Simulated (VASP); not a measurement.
Wanted: the native input for a VASP 6.6.1 run.

```yaml
Task: relaxation of the atoms
Functional: BEEF-vdW
Potentials_or_basis: VASP PAW PBE potentials, release 64 (Pt, Au)
Cutoff: 520 eV
k_mesh: 11 × 11 × 1
Occupations: gaussian, width 0.05 eV
Spin: no spin polarisation
Dipole_correction: yes
Atoms_held_fixed_from_0: "[0, 3, 1]"
Further_INCAR_settings: ALGO = Normal; EDIFF = 1e-07; IBRION = 2; EDIFFG = -0.01; NSW = 40
```

The structure of PtAu lies in POSCAR:

```
PtAu
1.0
    2.8192956260      0.0000000000      0.0000000000
   -1.4096478130      2.4415816329      0.0000000000
    0.0000000000      0.0000000000     26.8835143118
Pt Au
3 3
Selective dynamics
Direct
    0.3333333333      0.6666666667      0.2789813829  F F F
    0.0000000000      0.0000000000      0.4557962766  F F F
    0.6666666667      0.3333333333      0.6326111703  T T T
    0.6666666667      0.3333333333      0.3673888297  F F F
    0.3333333333      0.6666666667      0.5442037234  T T T
    0.0000000000      0.0000000000      0.7210186171  T T T
```

The cell isn't the ideal one: the (0 0 1) slab of PtAu, cut from the database cell, not relaxed.

One way to write it, as run:

INCAR

```
SYSTEM = PtAu
PREC = Accurate
ENCUT = 520
EDIFF = 1E-7
ISMEAR = 0
SIGMA = 0.05
LREAL = .FALSE.
LASPH = .TRUE.
NELM = 80
ALGO = Normal
ISIF = 2
LWAVE = .FALSE.
LCHARG = .FALSE.
LDIPOL = .TRUE.
IDIPOL = 3
DIPOL = 0.5 0.5 0.500
GGA = BF
LUSE_VDW = .TRUE.
ZAB_VDW = -1.8867
IBRION = 2
NSW = 40
EDIFFG = -0.01
```

KPOINTS

```
regular mesh
0
G
  11 11 1
  0 0 0
```

Potentials or basis: VASP PAW PBE potentials, release 64 (Pt, Au).

Command:

```bash
$ cat potpaw_PBE.64/Pt/POTCAR potpaw_PBE.64/Au/POTCAR > POTCAR
$ mpirun -np 1 vasp_std > vasp.out
```

It gave:

| Quantity | Value |
| --- | --- |
| Energy gained by relaxing | 7.1 meV/atom |
| Ionic steps | 11 |
| Band gap on the k mesh | none (metal or under the smearing width) |

Run time: 55 min on 1 thread of AMD EPYC 7R13 Processor (Zen 3), with other jobs on the host, peak memory 0.9 GiB.
